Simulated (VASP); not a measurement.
# MoS2: S into a neighbouring S vacancy, part 4 of 4

Aim: the barrier for one hop in MoS2: S into a neighbouring S vacancy. The start is a cell from a database of measured crystal structures.

VASP 6.6.1; PBE, no spin polarisation; plane waves and PAW (Mo, S).

So far. Step 3 (Relax the start): The run ended after 10 ionic steps, 0.210 eV below its first step, once the forces on the free atoms met EDIFFG = -0.05. Step 4 (Relax the end): The run ended after 11 ionic steps, 0.178 eV below its first step, once the forces on the free atoms met EDIFFG = -0.05.

The database entry behind the starting cell differs from later determinations by our own check (about 0.3 % long), so it need not match the best structure at ambient conditions.

## (5) Nudged elastic band

Images on a straight line between the ends relax across the path, while springs keep them spaced along it.

File INCAR:

```
SYSTEM = Mo8S15
PREC = Normal
ENCUT = 280
EDIFF = 1E-05
NELM = 120
ISMEAR = 0
SIGMA = 0.05
LREAL = Auto
ALGO = Fast
GGA = PE
NBANDS = 92
LASPH = .TRUE.
LWAVE = .FALSE.
LCHARG = .FALSE.
IMAGES = 3
SPRING = -5
IBRION = 1
POTIM = 0.3
NSW = 60
EDIFFG = -0.05
ISYM = 0
ISIF = 0
```

File POSCAR:

```
Mo8S15
1.0
    6.3673261766      0.0000000000      0.0000000000
   -3.1836630882      5.5142662230      0.0000000000
    0.0000000000      0.0000000000     13.7636027611
Mo S
8 15
Direct
    0.3330647978      0.1663119513      0.7498290196
    0.3331502061      0.6664515977      0.7497262795
    0.8332249740      0.1665211779      0.7497709703
    0.8329189439      0.6663600805      0.7497170320
    0.1680605781      0.3307973384      0.2497120027
    0.1683820216      0.8372350693      0.2497230926
    0.6614113730      0.3308513272      0.2498931756
    0.6662844912      0.8328947611      0.2499658413
    0.3354210481      0.6672966937      0.3630384355
    0.8313358043      0.1636983963      0.3630997760
    0.8320388235      0.6677343882      0.3632145191
    0.1665260632      0.3331879639      0.8633240633
    0.1663033105      0.8330067965      0.8632660168
    0.6663794116      0.3332595682      0.8633528049
    0.6664470208      0.8332295558      0.8632766865
    0.3325400591      0.1664110730      0.1379772961
    0.3260446627      0.6629134392      0.1367478373
    0.8352926910      0.1725532819      0.1368615410
    0.8361543965      0.6627406056      0.1368600270
    0.1668303121      0.3330775142      0.6362151192
    0.1662106319      0.8330743604      0.6362042034
    0.6662215003      0.3327309518      0.6362301237
    0.6664695692      0.8332304764      0.6361857080
```

File KPOINTS:

```
Automatic mesh
0
Gamma
2 2 1
0 0 0
```

File 00/POSCAR:

```
Mo8S15
1.0
    6.3673261766      0.0000000000      0.0000000000
   -3.1836630882      5.5142662230      0.0000000000
    0.0000000000      0.0000000000     13.7636027611
Mo S
8 15
Direct
    0.3330647978      0.1663119513      0.7498290196
    0.3331502061      0.6664515977      0.7497262795
    0.8332249740      0.1665211779      0.7497709703
    0.8329189439      0.6663600805      0.7497170320
    0.1680605781      0.3307973384      0.2497120027
    0.1683820216      0.8372350693      0.2497230926
    0.6614113730      0.3308513272      0.2498931756
    0.6662844912      0.8328947611      0.2499658413
    0.3354210481      0.6672966937      0.3630384355
    0.8313358043      0.1636983963      0.3630997760
    0.8320388235      0.6677343882      0.3632145191
    0.1665260632      0.3331879639      0.8633240633
    0.1663033105      0.8330067965      0.8632660168
    0.6663794116      0.3332595682      0.8633528049
    0.6664470208      0.8332295558      0.8632766865
    0.3325400591      0.1664110730      0.1379772961
    0.3260446627      0.6629134392      0.1367478373
    0.8352926910      0.1725532819      0.1368615410
    0.8361543965      0.6627406056      0.1368600270
    0.1668303121      0.3330775142      0.6362151192
    0.1662106319      0.8330743604      0.6362042034
    0.6662215003      0.3327309518      0.6362301237
    0.6664695692      0.8332304764      0.6361857080
```

File 01/POSCAR:

```
Mo8S15
1.0
    6.3673261766      0.0000000000      0.0000000000
   -3.1836630882      5.5142662230      0.0000000000
    0.0000000000      0.0000000000     13.7636027611
Mo S
8 15
Direct
    0.3331390258      0.1664703078      0.7498044371
    0.3331557956      0.6665961531      0.7497403693
    0.8332509474      0.1665926240      0.7497622274
    0.8330121891      0.6664723980      0.7497311800
    0.1685193510      0.3308410772      0.2496079032
    0.1689391436      0.8374124691      0.2496382568
    0.6620191397      0.3310260720      0.2496943321
    0.6666449242      0.8329799630      0.2497577450
    0.3335535449      0.6662096124      0.3628677717
    0.8328279655      0.1660445328      0.3628475206
    0.8335585987      0.6667093864      0.3629384354
    0.1665472907      0.3333189291      0.8632974811
    0.1663636331      0.8332099460      0.8632819428
    0.6664529695      0.3332960506      0.8633308972
    0.6664518275      0.8332867218      0.8632647614
    0.3331884400      0.1665907278      0.1937272158
    0.3288054681      0.6641061077      0.1365297940
    0.8346764990      0.1703673903      0.1365839922
    0.8356468930      0.6642900897      0.1365954834
    0.1668459807      0.3332641307      0.6362210649
    0.1662948985      0.8332322960      0.6362101829
    0.6663844098      0.3329193227      0.6362255400
    0.6664763382      0.8332408057      0.6362046256
```

File 02/POSCAR:

```
Mo8S15
1.0
    6.3673261766      0.0000000000      0.0000000000
   -3.1836630882      5.5142662230      0.0000000000
    0.0000000000      0.0000000000     13.7636027611
Mo S
8 15
Direct
    0.3332132539      0.1666286642      0.7497798547
    0.3331613852      0.6667407084      0.7497544592
    0.8332769209      0.1666640700      0.7497534844
    0.8331054342      0.6665847156      0.7497453280
    0.1689781240      0.3308848159      0.2495038037
    0.1694962656      0.8375898689      0.2495534210
    0.6626269064      0.3312008167      0.2494954886
    0.6670053573      0.8330651648      0.2495496487
    0.3316860418      0.6651225312      0.3626971080
    0.8343201268      0.1683906694      0.3625952652
    0.8350783740      0.6656843846      0.3626623517
    0.1665685182      0.3334498943      0.8632708989
    0.1664239556      0.8334130954      0.8632978689
    0.6665265274      0.3333325330      0.8633089894
    0.6664566342      0.8333438878      0.8632528364
    0.3338368208      0.1667703826      0.2494771356
    0.3315662736      0.6652987762      0.1363117508
    0.8340603069      0.1681814988      0.1363064434
    0.8351393894      0.6658395738      0.1363309399
    0.1668616493      0.3334507472      0.6362270106
    0.1663791652      0.8333902316      0.6362161624
    0.6665473194      0.3331076937      0.6362209562
    0.6664831071      0.8332511350      0.6362235433
```

File 03/POSCAR:

```
Mo8S15
1.0
    6.3673261766      0.0000000000      0.0000000000
   -3.1836630882      5.5142662230      0.0000000000
    0.0000000000      0.0000000000     13.7636027611
Mo S
8 15
Direct
    0.3332874819      0.1667870206      0.7497552722
    0.3331669747      0.6668852638      0.7497685490
    0.8333028944      0.1667355160      0.7497447415
    0.8331986794      0.6666970331      0.7497594761
    0.1694368970      0.3309285547      0.2493997042
    0.1700533877      0.8377672686      0.2494685853
    0.6632346731      0.3313755614      0.2492966450
    0.6673657904      0.8331503666      0.2493415524
    0.3298185386      0.6640354500      0.3625264443
    0.8358122880      0.1707368060      0.3623430099
    0.8365981492      0.6646593829      0.3623862679
    0.1665897458      0.3335808595      0.8632443167
    0.1664842782      0.8336162449      0.8633137950
    0.6666000852      0.3333690153      0.8632870817
    0.6664614410      0.8334010539      0.8632409113
    0.3344852016      0.1669500374      0.3052270554
    0.3343270790      0.6664914448      0.1360937075
    0.8334441148      0.1659956072      0.1360288945
    0.8346318858      0.6673890579      0.1360663964
    0.1668773180      0.3336373637      0.6362329564
    0.1664634318      0.8335481673      0.6362221420
    0.6667102289      0.3332960646      0.6362163725
    0.6664898760      0.8332614642      0.6362424609
```

File 04/POSCAR:

```
Mo8S15
1.0
    6.3673261766      0.0000000000      0.0000000000
   -3.1836630882      5.5142662230      0.0000000000
    0.0000000000      0.0000000000     13.7636027611
Mo S
8 15
Direct
    0.3333617100      0.1669453771      0.7497306897
    0.3331725642      0.6670298192      0.7497826388
    0.8333288678      0.1668069621      0.7497359986
    0.8332919246      0.6668093507      0.7497736241
    0.1698956699      0.3309722935      0.2492956047
    0.1706105097      0.8379446684      0.2493837495
    0.6638424398      0.3315503062      0.2490978015
    0.6677262234      0.8332355685      0.2491334561
    0.3279510354      0.6629483687      0.3623557805
    0.8373044492      0.1730829425      0.3620907545
    0.8381179244      0.6636343811      0.3621101842
    0.1666109733      0.3337118247      0.8632177345
    0.1665446008      0.8338193944      0.8633297210
    0.6666736431      0.3334054977      0.8632651740
    0.6664662477      0.8334582199      0.8632289862
    0.3351335825      0.1671296922      0.3609769751
    0.3370878844      0.6676841133      0.1358756642
    0.8328279228      0.1638097156      0.1357513457
    0.8341243823      0.6689385420      0.1358018528
    0.1668929866      0.3338239802      0.6362389021
    0.1665476984      0.8337061029      0.6362281215
    0.6668731384      0.3334844355      0.6362117888
    0.6664966450      0.8332717935      0.6362613786
```

The projector-augmented-wave data sets are Mo and S (PBE family, release 64).

The run is started by

```console
> mpirun -np 3 vasp_std
```

What it wrote:

```text
[banner, memory and clock lines left out]
running    3 mpi-ranks, on    1 nodes
 each image running on    1 cores
[...]
01/POSCAR found :  2 types and      23 ions
 LDA part: xc-table for (Slater+PW92), standard interpolation
[...]
00/POSCAR found :  2 types and      23 ions
[...]
04/POSCAR found :  2 types and      23 ions
 POSCAR, INCAR and KPOINTS ok, starting setup
[...]
entering main loop
       N       E                     dE             d eps       ncg     rms          rms(c)
DAV:   1     0.544880305856E+03    0.54488E+03   -0.42536E+04   744   0.797E+02
DAV:   2    -0.119632216687E+03   -0.66451E+03   -0.63306E+03   936   0.207E+02
DAV:   3    -0.172114703962E+03   -0.52482E+02   -0.51634E+02   896   0.605E+01
DAV:   4    -0.174127701665E+03   -0.20130E+01   -0.19884E+01  1088   0.118E+01
[...]
RMM:  16    -0.162657046494E+03   -0.50666E-04   -0.41465E-04   826   0.401E-02    0.501E-02
RMM:  17    -0.162657030778E+03    0.15717E-04   -0.10001E-04   666   0.216E-02    0.331E-02
RMM:  18    -0.162657025524E+03    0.52535E-05   -0.42013E-05   577   0.132E-02
   1 F= -.16265703E+03 E0= -.16264468E+03  d E =-.162657E+03
[... from here on, the cycles between the ionic steps are left out ...]
   2 F= -.16478634E+03 E0= -.16478602E+03  d E =-.212931E+01
   6 F= -.16541418E+03 E0= -.16540589E+03  d E =-.184717E-01
  11 F= -.16541127E+03 E0= -.16539952E+03  d E =0.540749E-02
  16 F= -.16533954E+03 E0= -.16533212E+03  d E =-.130517E-01
  21 F= -.16534847E+03 E0= -.16534048E+03  d E =-.120654E-01
  26 F= -.16545115E+03 E0= -.16544748E+03  d E =-.227764E-01
  31 F= -.16553394E+03 E0= -.16553341E+03  d E =-.131092E-01
  36 F= -.16562926E+03 E0= -.16562382E+03  d E =0.676394E-02
  41 F= -.16563160E+03 E0= -.16562775E+03  d E =-.166632E+00
  46 F= -.16567825E+03 E0= -.16566832E+03  d E =-.371286E-02
  51 F= -.16561035E+03 E0= -.16560747E+03  d E =-.112020E-01
  56 F= -.16559712E+03 E0= -.16559490E+03  d E =0.503400E-01
  59 F= -.16559776E+03 E0= -.16559579E+03  d E =0.521690E-01
  60 F= -.16558194E+03 E0= -.16558068E+03  d E =0.158104E-01
 BRION: g(F)=  0.318E-01 g(S)=  0.000E+00 retain N=  3 mean eig= 5.27
 eig:   5.470  5.470  4.858
```

Run time: 34 min. Hardware: 3 MPI ranks of AMD EPYC 7R43, shared host; peak memory 0.61 GiB.

From OUTCAR (step 5):

```text
  tangential force (eV/A)        -2.590177
  left and right image   1.014951  1.015881 A

  tangential force (eV/A)        -2.523215
  left and right image   0.983558  0.984394 A

 k-point     1 :       0.0000    0.0000    0.0000
  band No.  band energies     occupation
    ...
     65       3.0144      2.00000
     66       3.0663      2.00000
     67       3.4564      2.00000
     68       3.8744      2.00000
     69       4.4440      1.98366
     70       4.7536      0.00000
     71       4.7728      0.00000
     72       5.6551      0.00000
     73       5.6555      0.00000
     74       5.6569      0.00000
    ...

 POSITION                                       TOTAL-FORCE (eV/Angst)
 -----------------------------------------------------------------------------------
      1.59030      0.91999     10.31429        -0.001341      0.000056      0.002190
     -0.00150      3.67694     10.31469        -0.000686      0.000079      0.003695
      4.77393      0.91930     10.31470        -0.001729      0.004134      0.002421
      3.18193      3.67738     10.31468         0.000362     -0.002498      0.003848
     -0.16265      1.90849      3.58935         0.551723     -0.185950      0.269336
     -1.61572      4.41033      3.58247         0.165043      0.606450      0.281856
      3.36752      1.94774      3.59040        -0.518133     -0.346958      0.275736
      1.61388      4.59462      3.54754        -0.144576     -0.005564      0.218556
      0.03534      3.69880      5.15287        -0.094966     -0.083087      0.086498
      4.77499      0.86309      5.19502         0.015652      0.096225     -0.074237
      3.14680      3.69949      5.20257         0.013662     -0.031066     -0.052753
     -0.00105      1.83857     11.87648        -0.003407     -0.000492      0.002957
     -1.59335      4.59669     11.87658        -0.000831     -0.000958      0.001944
      3.18184      1.83882     11.87656        -0.001204      0.000611      0.001823
[...]
-----------------------------------------------------------------------------------
    total drift:                                0.027218     -0.010182     -0.031203

  FREE ENERGIE OF THE ION-ELECTRON SYSTEM (eV)
  ---------------------------------------------------
  free  energy   TOTEN  =      -165.5819449311 eV

  energy  without entropy=     -165.5794115476  energy(sigma->0) =     -165.58067824

  tangential force (eV/A)        -2.525663
  left and right image   0.975037  0.975763 A

[... 5 parts as in an earlier step ...]

[... 8 further parts left out ...]
[key lines of the parts left out:]
E-fermi :   4.5289
```

CONTCAR:

```
Mo8S15
   1.00000000000000
     6.3673261765999998    0.0000000000000000    0.0000000000000000
    -3.1836630881999999    5.5142662229999999    0.0000000000000000
     0.0000000000000000    0.0000000000000000   13.7636027610999996
  Mo              S
     8    15
Direct
     0.3331782490441320    0.1668373277720489    0.7493888226226162
     0.3331672715643909    0.6668044545531000    0.7494177638529776
     0.8331100218611815    0.1667127910343607    0.7494186124583548
     0.8331697057167886    0.6668849255902582    0.7494173181888583
     0.1475054055312283    0.3461008138078521    0.2607857675737847
     0.1461503548008976    0.7998042992550896    0.2602854880944179
     0.7054838248771549    0.3532180745065340    0.2608622833808744
     0.6700759700693251    0.8332250535779316    0.2577479278012940
     0.3409351980699855    0.6707684818088734    0.3743836488607693
     0.8281801032130256    0.1565195068763839    0.3774459256239681
     0.8296581119535513    0.6708934925598168    0.3779945536716855
     0.1665454449697427    0.3334210922401063    0.8628900253804109
     0.1665620343007280    0.8336002993161636    0.8628974850031687
     0.6664471447501271    0.3334664893620142    0.8628960199716067
     0.6664602584599095    0.8334563858507417    0.8629241639168799
     0.3369176998492738    0.1681962843871759    0.1946378578719614
     0.3350918082400028    0.6671269640924448    0.1414918979118646
     0.8339670325765486    0.1648517301219982    0.1398209607746681
     0.8343931672323817    0.6674919558438243    0.1388869845678962
     0.1663855622453514    0.3334210903659223    0.6359164694500223
     0.1665394389812012    0.8335678343984351    0.6359185874832588
     0.6664938467436324    0.3335445984755445    0.6359147001739431
     0.6664075207856750    0.8334105618592894    0.6359630391586356
```

The band used up its steps before its forces met the threshold, so no barrier is taken from it.

## (6) Summary of results

```
result : none
```

The session ends without its result: «nudged elastic band» used up its steps.

[Lines on the potential files, build, host, timing and source positions are cut from VASP's logs without a mark.]

[Logs are printed without paths, hosts, clocks, repeated set-up lines and the standing remarks that a program may print on its own settings, such as how far it seeks lower states.]

[Hosts, paths, dates, database ids (printed as entryN), source tags and the programs' standing remarks are cut or masked in the printed files.]

[Runs that stopped without an error message from VASP are left out.]
